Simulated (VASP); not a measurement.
# Band gap of AgBr (Bromargyrite): cutoff, mesh and cell

Aim: test what besides the functional moves the gap of AgBr (Bromargyrite). The starting structure is a measured crystal structure from the Crystallography Open Database. Cell and atoms stay as given unless a step says otherwise.

Method: Kohn-Sham DFT with plane waves and PAW; LDA, in VASP 6.6.1.

## 1. Set-up

Symmetry: Fm-3m, No. 225, cubic system. Conventional cell: a = 5.774 Å, b = 5.774 Å, c = 5.774 Å, α = 90.00°, β = 90.00°, γ = 90.00°. Ag has 6 Br at 2.89 Å nearest. Nearest to Br lie 6 Ag at 2.89 Å. Farther neighbours and most contacts between anions are not listed.

Structure file:

```cif
data_structure
_symmetry_space_group_name_H-M 'P 1'
_symmetry_Int_Tables_number 1
_cell_length_a 4.0832
_cell_length_b 4.0832
_cell_length_c 4.0832
_cell_angle_alpha 60.000
_cell_angle_beta 60.000
_cell_angle_gamma 60.000
_cell_volume 48.14
loop_
_atom_site_label
_atom_site_type_symbol
_atom_site_fract_x
_atom_site_fract_y
_atom_site_fract_z
_atom_site_occupancy
Ag1 Ag 0.00000 0.00000 0.00000 1
Br2 Br 0.50000 0.50000 0.50000 1
```

## 2. Reference bands

Contents of INCAR:

```
SYSTEM = AgBr
PREC = Accurate
ENCUT = 350
EDIFF = 1E-06
NELM = 100
ISMEAR = 0
SIGMA = 0.03
LREAL = .FALSE.
ALGO = Normal
GGA = CA
NBANDS = 21
LASPH = .TRUE.
LORBIT = 11
LWAVE = .FALSE.
LCHARG = .FALSE.
KPAR = 4
```

Contents of POSCAR:

```
AgBr
1.0
    0.0000000000      2.8872500000      2.8872500000
    2.8872500000      0.0000000000      2.8872500000
    2.8872500000      2.8872500000      0.0000000000
Ag Br
1 1
Direct
    0.0000000000      0.0000000000      0.0000000000
    0.5000000000      0.5000000000      0.5000000000
```

Contents of KPOINTS:

```
Automatic mesh
0
Gamma
6 6 6
0 0 0
```

Contents of KPOINTS_OPT:

```
Line mode
10
Line-mode
Reciprocal
  0.00000000   0.00000000   0.00000000 GAMMA
  0.50000000   0.00000000   0.50000000 X

  0.50000000   0.00000000   0.50000000 X
  0.50000000   0.25000000   0.75000000 W

  0.50000000   0.25000000   0.75000000 W
  0.37500000   0.37500000   0.75000000 K

  0.37500000   0.37500000   0.75000000 K
  0.00000000   0.00000000   0.00000000 GAMMA

  0.00000000   0.00000000   0.00000000 GAMMA
  0.50000000   0.50000000   0.50000000 L

  0.50000000   0.50000000   0.50000000 L
  0.62500000   0.25000000   0.62500000 U

  0.62500000   0.25000000   0.62500000 U
  0.50000000   0.25000000   0.75000000 W

  0.50000000   0.25000000   0.75000000 W
  0.50000000   0.50000000   0.50000000 L

  0.50000000   0.50000000   0.50000000 L
  0.37500000   0.37500000   0.75000000 K

  0.62500000   0.25000000   0.62500000 U
  0.50000000   0.00000000   0.50000000 X
```

The projector-augmented-wave data sets are Ag and Br (LDA family, release 64).

On the command line:

```bash
$ mpirun -np 4 vasp_std
```

What it wrote:

```text
[banner, memory and clock lines left out]
running    4 mpi-ranks, on    1 nodes
 distrk:  each k-point on    1 cores,    4 groups
 distr:  one band on    1 cores,    1 groups

 POSCAR found type information on POSCAR AgBr
 POSCAR found :  2 types and       2 ions
 LDA part: xc-table for (Slater(with rela. corr.)+CA(PZ))
 , standard interpolation
 POSCAR, INCAR and KPOINTS ok, starting setup
 FFT: planning ... GRIDC
 FFT: planning ... GRID_SOFT
 FFT: planning ... GRID
 WAVECAR not read
 entering main loop
       N       E                     dE             d eps       ncg     rms          rms(c)
DAV:   1     0.791599584023E+02    0.79160E+02   -0.62273E+03   696   0.537E+02
DAV:   2    -0.365128110473E+01   -0.82811E+02   -0.75901E+02   782   0.152E+02
DAV:   3    -0.643457922075E+01   -0.27833E+01   -0.27680E+01   787   0.288E+01
DAV:   4    -0.644973768741E+01   -0.15158E-01   -0.15157E-01   765   0.232E+00
DAV:   5    -0.644989630616E+01   -0.15862E-03   -0.15862E-03   815   0.233E-01    0.587E+00
DAV:   6    -0.634287753586E+01    0.10702E+00   -0.11170E-01   753   0.475E+00    0.395E+00
DAV:   7    -0.633610835009E+01    0.67692E-02   -0.26866E-02   767   0.868E-01    0.161E+00
DAV:   8    -0.633456298056E+01    0.15454E-02   -0.24594E-03   772   0.360E-01    0.180E-01
DAV:   9    -0.633447962412E+01    0.83356E-04   -0.17426E-04   777   0.132E-01    0.327E-02
DAV:  10    -0.633448063241E+01   -0.10083E-05   -0.83982E-06   762   0.352E-02    0.147E-02
DAV:  11    -0.633448173053E+01   -0.10981E-05   -0.28226E-06   769   0.104E-02    0.436E-03
DAV:  12    -0.633448164911E+01    0.81426E-07   -0.11273E-07   431   0.218E-03
   1 F= -.63344816E+01 E0= -.63344816E+01  d E =-.645243E-17
 Start KPOINTS_OPT (optional k-point list driver)
k-point batch [1-16\100]
       N       E                     dE             ncg
DAV:   1     0.111478837221E+04   -0.47885E+04      720
DAV:   2    -0.178743341325E+03   -0.12935E+04      786
DAV:   3    -0.220826320557E+03   -0.42083E+02      802
DAV:   4    -0.221068321402E+03   -0.24200E+00      755
DAV:   5    -0.221071101609E+03   -0.27802E-02      856
DAV:   6    -0.221071147950E+03   -0.46341E-04      791
DAV:   7    -0.221071148795E+03   -0.84453E-06      695
[...]
k-point batch [97-100\100]
       N       E                     dE             ncg
DAV:   1     0.629844588429E+04   -0.19992E+04      192
DAV:   2     0.600212915441E+04   -0.29632E+03      188
DAV:   3     0.599338801987E+04   -0.87411E+01      193
DAV:   4     0.599334854695E+04   -0.39473E-01      198
DAV:   5     0.599334817720E+04   -0.36976E-03      214
DAV:   6     0.599334817236E+04   -0.48395E-05      214
DAV:   7     0.599334817229E+04   -0.72238E-07      182
```

Wall time 5.4 s (4 MPI ranks of Intel Xeon 6975P-C (Granite Rapids), shared host); peak memory 0.53 GiB; 19 s of CPU time.

The logs omit lines about the potential files and the build; timing stands in the text.

Parts of OUTCAR (step 2):

```text
ion  position               nearest neighbor table
   1  0.000  0.000  0.000-   2 2.89   2 2.89   2 2.89   2 2.89   2 2.89   2 2.89
   2  0.500  0.500  0.500-   1 2.89   1 2.89   1 2.89   1 2.89   1 2.89   1 2.89

  LATTYP: Found a face centered cubic cell.
 ALAT       =     5.7745000000

 Subroutine GETGRP returns: Found 48 space group operations
 (whereof 48 operations were pure point group operations)

The static configuration has the point symmetry O_h .

 Found     16 irreducible k-points:

   k-points           NKPTS =     16   k-points in BZ     NKDIM =     16   number of bands    NBANDS=     21

   dimension x,y,z NGX =    28 NGY =   28 NGZ =   28
   dimension x,y,z NGXF=    56 NGYF=   56 NGZF=   56

   ENCUT  =  350.0 eV  25.72 Ry    5.07 a.u.   6.23  6.23  6.23*2*pi/ulx,y,z

   NELECT =      18.0000    total number of electrons

 k-points in reciprocal lattice and weights: Automatic mesh
   0.00000000  0.00000000  0.00000000       0.005
   0.16666667  0.00000000  0.00000000       0.037
   0.33333333  0.00000000  0.00000000       0.037
   0.50000000  0.00000000  0.00000000       0.019
   0.16666667  0.16666667  0.00000000       0.028
   0.33333333  0.16666667  0.00000000       0.111
   0.50000000  0.16666667  0.00000000       0.111
  -0.33333333  0.16666667  0.00000000       0.111
  -0.16666667  0.16666667  0.00000000       0.056
[...]
-0.33333333  0.33333333  0.16666667       0.111
  -0.33333333  0.50000000  0.16666667       0.056

 average (electrostatic) potential at core
       1 -74.2510       2 -68.1445

 E-fermi :   3.4451

 k-point     1 :       0.0000    0.0000    0.0000
  band No.  band energies     occupation
    ...
      5       0.4856      2.00000
      6       0.4856      2.00000
      7       1.4081      2.00000
      8       1.4081      2.00000
      9       1.4081      2.00000
     10       3.6828      0.00000
     11      13.1061      0.00000
     12      13.1061      0.00000
     13      13.1061      0.00000
     14      14.1882      0.00000
    ...

 k-point     2 :       0.1667    0.0000    0.0000
  band No.  band energies     occupation
    ...
      5       0.5584      2.00000
      6       0.5584      2.00000
      7       0.9491      2.00000
      8       2.0751      2.00000
      9       2.0751      2.00000
     10       5.0281      0.00000
     11      11.1555      0.00000
     12      12.2467      0.00000
     13      12.2467      0.00000
     14      14.0962      0.00000
    ...

 k-point     3 :       0.3333    0.0000    0.0000
  band No.  band energies     occupation
    ...
      5       0.7093      2.00000
      6       0.7093      2.00000
      7       1.0293      2.00000
      8       2.9104      2.00000
      9       2.9104      2.00000
     10       6.5517      0.00000
     11       9.6968      0.00000
     12      10.5667      0.00000
     13      10.5667      0.00000
     14      14.3452      0.00000
    ...

  Total       -1.5670281     -1.5670281     -1.5670281     -0.0000000      0.0000000     -0.0000000
  in kB      -52.1559906    -52.1559906    -52.1559906     -0.0000000      0.0000000     -0.0000000
  external PRESSURE =     -52.1559906 kB  Pullay stress =       0.0000000 kB

  energy-cutoff  :      350.00
  volume of cell :       48.14
      direct lattice vectors                 reciprocal lattice vectors
     0.000000000  2.887250000  2.887250000    -0.173175167  0.173175167  0.173175167
     2.887250000  0.000000000  2.887250000     0.173175167 -0.173175167  0.173175167
     2.887250000  2.887250000  0.000000000     0.173175167  0.173175167 -0.173175167

 POSITION                                       TOTAL-FORCE (eV/Angst)
 -----------------------------------------------------------------------------------
      0.00000      0.00000      0.00000         0.000000     -0.000000      0.000000
      2.88725      2.88725      2.88725        -0.000000      0.000000     -0.000000
 -----------------------------------------------------------------------------------
    total drift:                                0.000000      0.000000      0.000000

  FREE ENERGIE OF THE ION-ELECTRON SYSTEM (eV)
  ---------------------------------------------------
  free  energy   TOTEN  =        -6.3344816491 eV

  energy  without entropy=       -6.3344816491  energy(sigma->0) =       -6.33448165

 total charge
# of ion       s       p       d       tot
------------------------------------------
    1        0.235   0.152   9.327   9.714
    2        1.618   3.161   0.026   4.804
--------------------------------------------------
tot          1.852   3.313   9.353  14.518

[... 3 further parts left out ...]
```

Spin-orbit coupling is off here; it would split degenerate levels. At this level the cell is under a tension of 5.2 GPa, so at these settings it is away from equilibrium.

The reference gap is 0.408 eV.

## 3. Bands with cell and atoms relaxed by LDA

Against step 2 the input has another starting structure. The cell comes from a relaxation at this level, not shown (43.62 Å³).

INCAR is that of step 2.

Contents of POSCAR:

```
AgBr
1.0
    0.0000000000      2.7940134830      2.7940134830
    2.7940134830      0.0000000000      2.7940134830
    2.7940134830      2.7940134830      0.0000000000
Ag Br
1 1
Direct
    0.0000000000      0.0000000000      0.0000000000
    0.5000000000      0.5000000000      0.5000000000
```

KPOINTS is that of step 2.

KPOINTS_OPT is that of step 2.

On the command line:

```bash
$ mpirun -np 4 vasp_std
```

What it wrote:

```text
[... set-up lines as in an earlier step ...]
 entering main loop
       N       E                     dE             d eps       ncg     rms          rms(c)
DAV:   1     0.760166251905E+02    0.76017E+02   -0.64037E+03   736   0.552E+02
DAV:   2    -0.400520519837E+01   -0.80022E+02   -0.73293E+02   802   0.154E+02
DAV:   3    -0.651131387102E+01   -0.25061E+01   -0.24937E+01   815   0.274E+01
DAV:   4    -0.652341877338E+01   -0.12105E-01   -0.12104E-01   752   0.208E+00
[...]
DAV:   8    -0.640919756377E+01    0.12315E-02   -0.19819E-03   787   0.329E-01    0.184E-01
DAV:   9    -0.640910366082E+01    0.93903E-04   -0.21250E-04   772   0.118E-01    0.373E-02
DAV:  10    -0.640910401440E+01   -0.35358E-06   -0.49585E-06   793   0.263E-02
   1 F= -.64091040E+01 E0= -.64091040E+01  d E =-.884508E-11
 Start KPOINTS_OPT (optional k-point list driver)
k-point batch [1-16\100]
       N       E                     dE             ncg
DAV:   1     0.136888231542E+04   -0.48611E+04      704
DAV:   2     0.581605704357E+02   -0.13107E+04      775
DAV:   3     0.140625014082E+02   -0.44098E+02      810
DAV:   4     0.138191580743E+02   -0.24334E+00      775
DAV:   5     0.138163421434E+02   -0.28159E-02      863
DAV:   6     0.138162942711E+02   -0.47872E-04      776
DAV:   7     0.138162934321E+02   -0.83900E-06      698
[...]
k-point batch [97-100\100]
       N       E                     dE             ncg
DAV:   1     0.663472883853E+04   -0.19321E+04      184
DAV:   2     0.632456414451E+04   -0.31016E+03      188
DAV:   3     0.631593189920E+04   -0.86322E+01      208
DAV:   4     0.631588864235E+04   -0.43257E-01      198
DAV:   5     0.631588816275E+04   -0.47960E-03      224
DAV:   6     0.631588815484E+04   -0.79081E-05      209
DAV:   7     0.631588815472E+04   -0.12676E-06      187
```

Run time: 4.8 s. Hardware: 4 MPI ranks; peak memory 0.51 GiB.

OUTCAR, selected parts (step 3):

```text
  Total       -0.1225159     -0.1225159     -0.1225159     -0.0000000     -0.0000000     -0.0000000
  in kB       -4.4997418     -4.4997418     -4.4997418     -0.0000000     -0.0000000     -0.0000000
  external PRESSURE =      -4.4997418 kB  Pullay stress =       0.0000000 kB

 POSITION                                       TOTAL-FORCE (eV/Angst)
 -----------------------------------------------------------------------------------
      0.00000      0.00000      0.00000         0.000000      0.000000      0.000000
      2.79401      2.79401      2.79401         0.000000      0.000000      0.000000
 -----------------------------------------------------------------------------------
    total drift:                                0.000000     -0.000000     -0.000000

  FREE ENERGIE OF THE ION-ELECTRON SYSTEM (eV)
  ---------------------------------------------------
  free  energy   TOTEN  =        -6.4091040144 eV

  energy  without entropy=       -6.4091040144  energy(sigma->0) =       -6.40910401

[... 1 part as in an earlier step ...]

[... 2 further parts left out ...]
[key lines of the parts left out:]
E-fermi :   4.6843
```

With cell and atoms relaxed by LDA the gap is 0.410 eV, +0.002 eV from the reference.

## 4. Bands with no band path

Against step 2 the input has no band path (also changed: NBANDS).

INCAR: that of step 3 with these lines changed.

```diff
@@ -10,3 +10,3 @@
 GGA = CA
-NBANDS = 21
+NBANDS = 15
 LASPH = .TRUE.
```

Contents of POSCAR:

```
AgBr
1.0
    0.0000000000      2.8872500000      2.8872500000
    2.8872500000      0.0000000000      2.8872500000
    2.8872500000      2.8872500000      0.0000000000
Ag Br
1 1
Direct
    0.0000000000      0.0000000000      0.0000000000
    0.5000000000      0.5000000000      0.5000000000
```

KPOINTS is that of step 3.

On the command line:

```bash
$ mpirun -np 4 vasp_std
```

What it wrote:

```text
[... set-up lines as in an earlier step ...]
 entering main loop
       N       E                     dE             d eps       ncg     rms          rms(c)
DAV:   1     0.693018660140E+02    0.69302E+02   -0.69259E+03   552   0.770E+02
DAV:   2    -0.420589113690E+01   -0.73508E+02   -0.68574E+02   599   0.179E+02
DAV:   3    -0.643746199605E+01   -0.22316E+01   -0.22267E+01   536   0.331E+01
DAV:   4    -0.644977882333E+01   -0.12317E-01   -0.12316E-01   655   0.268E+00
[...]
DAV:  10    -0.633448074929E+01   -0.12399E-05   -0.16136E-05   543   0.599E-02    0.171E-02
DAV:  11    -0.633448187185E+01   -0.11226E-05   -0.38138E-06   577   0.155E-02    0.448E-03
DAV:  12    -0.633448162983E+01    0.24202E-06   -0.42606E-07   324   0.629E-03
   1 F= -.63344816E+01 E0= -.63344816E+01  d E =-.459549E-16
```

Run time: 2.8 s. Hardware: 4 MPI ranks; peak memory 0.51 GiB.

OUTCAR, selected parts (step 4):

```text
  Total       -1.5665841     -1.5665841     -1.5665841     -0.0000000     -0.0000000      0.0000000
  in kB      -52.1412121    -52.1412121    -52.1412121     -0.0000000     -0.0000000      0.0000000
  external PRESSURE =     -52.1412121 kB  Pullay stress =       0.0000000 kB

 POSITION                                       TOTAL-FORCE (eV/Angst)
 -----------------------------------------------------------------------------------
      0.00000      0.00000      0.00000        -0.000000     -0.000000     -0.000000
      2.88725      2.88725      2.88725         0.000000      0.000000      0.000000
 -----------------------------------------------------------------------------------
    total drift:                                0.000000      0.000000      0.000000

  FREE ENERGIE OF THE ION-ELECTRON SYSTEM (eV)
  ---------------------------------------------------
  free  energy   TOTEN  =        -6.3344816298 eV

  energy  without entropy=       -6.3344816298  energy(sigma->0) =       -6.33448163

[... 1 part as in an earlier step ...]

[... 2 further parts left out ...]
[key lines of the parts left out:]
E-fermi :   3.4398
```

With no band path the gap is 0.408 eV, +0.000 eV from the reference, read on the mesh alone.

## 5. Bands with a cutoff of 500 eV

Against step 2 the input has ENCUT = 500.

INCAR: that of step 4 with these lines changed.

```diff
@@ -2,3 +2,3 @@
 PREC = Accurate
-ENCUT = 350
+ENCUT = 500
 EDIFF = 1E-06
@@ -10,3 +10,3 @@
 GGA = CA
-NBANDS = 15
+NBANDS = 21
 LASPH = .TRUE.
```

POSCAR is that of step 4.

KPOINTS is that of step 4.

KPOINTS_OPT is that of step 3.

On the command line:

```bash
$ mpirun -np 4 vasp_std
```

What it wrote:

```text
[... set-up lines as in an earlier step ...]
 entering main loop
       N       E                     dE             d eps       ncg     rms          rms(c)
DAV:   1     0.102700450835E+03    0.10270E+03   -0.77992E+03   672   0.733E+02
DAV:   2    -0.213302644514E+01   -0.10483E+03   -0.95434E+02   778   0.183E+02
DAV:   3    -0.642384137303E+01   -0.42908E+01   -0.42611E+01   780   0.375E+01
DAV:   4    -0.645043319182E+01   -0.26592E-01   -0.26586E-01   782   0.316E+00
[...]
DAV:   8    -0.633555801848E+01    0.15096E-02   -0.25262E-03   777   0.373E-01    0.178E-01
DAV:   9    -0.633547459673E+01    0.83422E-04   -0.18138E-04   772   0.139E-01    0.322E-02
DAV:  10    -0.633547542723E+01   -0.83051E-06   -0.89109E-06   777   0.367E-02
   1 F= -.63354754E+01 E0= -.63354754E+01  d E =-.271518E-17
 Start KPOINTS_OPT (optional k-point list driver)
k-point batch [1-16\100]
       N       E                     dE             ncg
DAV:   1     0.142262106149E+04   -0.58334E+04      688
DAV:   2    -0.161674557684E+03   -0.15843E+04      757
DAV:   3    -0.221290832583E+03   -0.59616E+02      810
DAV:   4    -0.221621940308E+03   -0.33111E+00      800
DAV:   5    -0.221625544462E+03   -0.36042E-02      848
DAV:   6    -0.221625604736E+03   -0.60274E-04      801
DAV:   7    -0.221625605853E+03   -0.11166E-05      731
DAV:   8    -0.221625605926E+03   -0.73731E-07      521
[...]
k-point batch [97-100\100]
       N       E                     dE             ncg
DAV:   1     0.790369028199E+04   -0.21781E+04      168
DAV:   2     0.748768716027E+04   -0.41600E+03      188
DAV:   3     0.747130928532E+04   -0.16378E+02      206
DAV:   4     0.747121084319E+04   -0.98442E-01      198
DAV:   5     0.747120980679E+04   -0.10364E-02      209
DAV:   6     0.747120978902E+04   -0.17766E-04      203
DAV:   7     0.747120978868E+04   -0.33816E-06      201
```

Run time: 12 s. Hardware: 4 MPI ranks; peak memory 0.65 GiB; 47 s of CPU time.

[end of part 1 of 2]

[Lines on the potential files, build, host, timing and source positions are cut from VASP's logs without a mark.]

[Logs are printed without paths, hosts, clocks, repeated set-up lines and the standing remarks that a program may print on its own settings, such as how far it seeks lower states.]

[Hosts, paths, dates, database ids (printed as entryN), source tags and the programs' standing remarks are cut or masked in the printed files.]
